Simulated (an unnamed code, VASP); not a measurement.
# RbAsF6 (R-3): VASP beside the unnamed code, part 2 of 2

One calculation is typed for both programs; each brings its own data sets. How far apart do they land? The cell is taken from a series of runs on this material, whose earlier steps may have relaxed, scaled, displaced or heated it; both programs get it as it stands.

VASP 6.6.1 and the unnamed code.

So far: The structure; the unnamed code: single point, PBE0 form with 15 % exact exchange; VASP: single point, PBE0 form with 15 % exact exchange.

## (3) VASP: single point, PBE0 form with 15 % exact exchange (continued)

Level of this step: PBE0 form with an exact-exchange share of 0.15; plane waves and PAW (Rb_sv, As, F) (VASP).

Numbers of over 12 decimals in the logs are rounded to 6 here.

OUTCAR, selected parts (step 3):

```text
ion  position               nearest neighbor table
   1  0.500  0.500  0.500-   4 3.00   6 3.00   3 3.00   7 3.00   5 3.00   8 3.00   4 3.09   6 3.09
                             3 3.09   7 3.09   8 3.09   5 3.09   2 3.77   2 3.77
   2  0.000  0.000  0.000-   5 1.75   8 1.75   7 1.75   3 1.75   4 1.75   6 1.75   1 3.77   1 3.77

  LATTYP: Found a trigonal (rhomboedric) cell.
 ALAT       =     5.0563423817
 COS(alpha) =    -0.1301264579

 Subroutine GETGRP returns: Found  6 space group operations
 (whereof  6 operations were pure point group operations)

The static configuration has the point symmetry S_6 .

 Found      4 irreducible k-points:

   k-points           NKPTS =      4   k-points in BZ     NKDIM =      8   number of bands    NBANDS=     36

   dimension x,y,z NGX =    40 NGY =   40 NGZ =   40
   dimension x,y,z NGXF=    80 NGYF=   80 NGZF=   80

   ENCUT  =  520.0 eV  38.22 Ry    6.18 a.u.   9.40  9.40  9.40*2*pi/ulx,y,z

   NELECT =      56.0000    total number of electrons

 k-points in reciprocal lattice and weights: Automatic mesh
   0.00000000  0.00000000  0.00000000       0.125
   0.50000000  0.00000000  0.00000000       0.375
   0.50000000  0.50000000  0.00000000       0.375
   0.50000000  0.50000000  0.50000000       0.125

  exchange ACFDT corr.  =         0.00000000  see jH, gK, PRB 81, 115126

 average (electrostatic) potential at core
       1 -34.4766       2 -55.1936       3 -75.3063       4 -75.3063       5 -75.3063
       6 -75.3063       7 -75.3063       8 -75.3063

 E-fermi :  -4.3780

 k-point     1 :       0.0000    0.0000    0.0000
  band No.  band energies     occupation
    ...
     24      -5.1023      2.00000
     25      -5.1023      2.00000
     26      -4.8324      2.00000
     27      -4.8324      2.00000
     28      -4.4799      2.00000
     29       2.8573      0.00000
     30       7.3042      0.00000
     31       8.9686      0.00000
     32       8.9686      0.00000
     33       9.4598      0.00000
    ...

 k-point     2 :       0.5000    0.0000    0.0000
  band No.  band energies     occupation
    ...
     24      -5.3557      2.00000
     25      -5.1211      2.00000
     26      -4.7793      2.00000
     27      -4.6702      2.00000
     28      -4.5760      2.00000
     29       3.6468      0.00000
     30       7.0826      0.00000
     31       8.0957      0.00000
     32       8.9651      0.00000
     33       9.0982      0.00000
    ...

 k-point     3 :       0.5000    0.5000    0.0000
  band No.  band energies     occupation
    ...
     24      -5.2882      2.00000
     25      -5.2042      2.00000
     26      -4.8092      2.00000
     27      -4.6961      2.00000
     28      -4.6313      2.00000
     29       3.7311      0.00000
     30       8.2639      0.00000
     31       8.4461      0.00000
     32       8.7975      0.00000
     33       9.0581      0.00000
    ...

  Total        0.4429126      0.4429126      0.6255278     -0.0000000     -0.0000000      0.0000000
  in kB        5.6474258      5.6474258      7.9758891     -0.0000004     -0.0000000      0.0000000
  external PRESSURE =       6.4235802 kB  Pullay stress =       0.0000000 kB

  energy-cutoff  :      520.00
  volume of cell :      125.65
      direct lattice vectors                 reciprocal lattice vectors
     3.800887341  2.194443310  2.510830990     0.131548229  0.075949405  0.132758174
    -3.800887341  2.194443310  2.510830990    -0.131548229  0.075949405  0.132758174
     0.000000000 -4.388886678  2.510830939     0.000000000 -0.151898812  0.132758172

 POSITION                                       TOTAL-FORCE (eV/Angst)
 -----------------------------------------------------------------------------------
      0.00000     -0.00000      3.76625         0.000000      0.000000     -0.000000
      0.00000      0.00000      0.00000         0.000000      0.000000     -0.000000
     -2.46890     -1.69543      3.99777         0.030199      0.008877     -0.010334
      2.70273     -1.29042      3.99777        -0.022787      0.021714     -0.010334
      0.23383     -2.98585      3.53472         0.007411      0.030591      0.010334
     -2.70273      1.29042      3.53472         0.022787     -0.021714      0.010334
      2.46890      1.69543      3.53472        -0.030199     -0.008877      0.010334
     -0.23383      2.98585      3.99777        -0.007411     -0.030591     -0.010334
 -----------------------------------------------------------------------------------
    total drift:                                0.000002      0.000002      0.000000

  FREE ENERGIE OF THE ION-ELECTRON SYSTEM (eV)
  ---------------------------------------------------
  free  energy   TOTEN  =       -43.8942898889 eV

  energy  without entropy=      -43.8942898889  energy(sigma->0) =      -43.89428989

 total charge
# of ion       s       p       d       tot
------------------------------------------
    1        1.935   5.399   0.009   7.343
    2        0.991   1.257   0.484   2.731
    3        1.752   4.377   0.000   6.129
    4        1.752   4.377   0.000   6.129
    5        1.752   4.377   0.000   6.129
    6        1.752   4.377   0.000   6.129
    7        1.752   4.377   0.000   6.129
    8        1.752   4.377   0.000   6.129
--------------------------------------------------
tot         13.440  32.915   0.492  46.847

[... 1 further part left out ...]
```

The run ends at a pressure of 0.64 GPa, with forces up to 0.033 eV/Å.

## (4) Differences

Known differences besides the potentials themselves: exact exchange at q = 0 is treated differently, which shows on coarse meshes; VASP keeps PBE cores, the unnamed code makes them for the functional; fixed occupations in the unnamed code, narrow Gaussian smearing in VASP; the data sets hold 66 valence electrons in the unnamed code (on its default PAW (the set named soft_2) files) and 56 in VASP; the cutoff is 420 eV in the unnamed code and 520 eV in VASP; VASP takes a coarser grid for exact exchange (PRECFOCK = Fast). Total energies have different zeros and are not compared.

Both answers:

```csv
quantity,unnamed code,VASP,difference
gap on the k mesh (eV),7.385,7.337,+0.048
```

The largest component of a force difference here is 199 meV/Å. A gap on the mesh is an upper bound, since the band edges may lie between its points.

## (5) Outcome

```json
{
 "r.m.s. force difference (single point, PBE0 form with 15 % exact exchange)": "123 meV/Å",
 "difference in gap on the k mesh (single point, PBE0 form with 15 % exact exchange)": "0.048 eV"
}
```

**Reading.** The r.m.s. force difference is 123 meV/Å (single point, PBE0 form with 15 % exact exchange), beyond the 12 meV/Å picked in this series as the mark of a large difference. The data sets hold unlike numbers of valence electrons (66 in the unnamed code and 56 in VASP), so part of the differences may come from the potentials. What causes the difference of the single point, PBE0 form with 15 % exact exchange pair stays open here. How closely two codes agree says nothing of how well the functional describes the real material.

Wall times of the underlying runs (SCF, RbAsF6, 8 atoms, k-mesh 2×2×2), on shared hosts:

| program | level | cutoff | hardware | wall time |
| --- | --- | --- | --- | --- |
| VASP | PBE0 | 520 eV | 1 × NVIDIA H100 80GB HBM3 (shared with other runs) with 1 MPI rank × 3 threads of AMD EPYC 7R13 (Zen 3) | not given |
| unnamed code | PBE0-type hybrid | 420 eV | 1 × NVIDIA GB200 with 32 threads of Arm Neoverse V2 | 2.5 s |

[Lines on the potential files, build, host, timing and source positions are cut from VASP's logs without a mark.]

[Logs are printed without paths, hosts, clocks, repeated set-up lines and the standing remarks that a program may print on its own settings, such as how far it seeks lower states.]

[Hosts, paths, dates, database ids (printed as entryN), source tags and the programs' standing remarks are cut or masked in the printed files.]

[VASP runs that did not converge can be left out without a line of their own.]
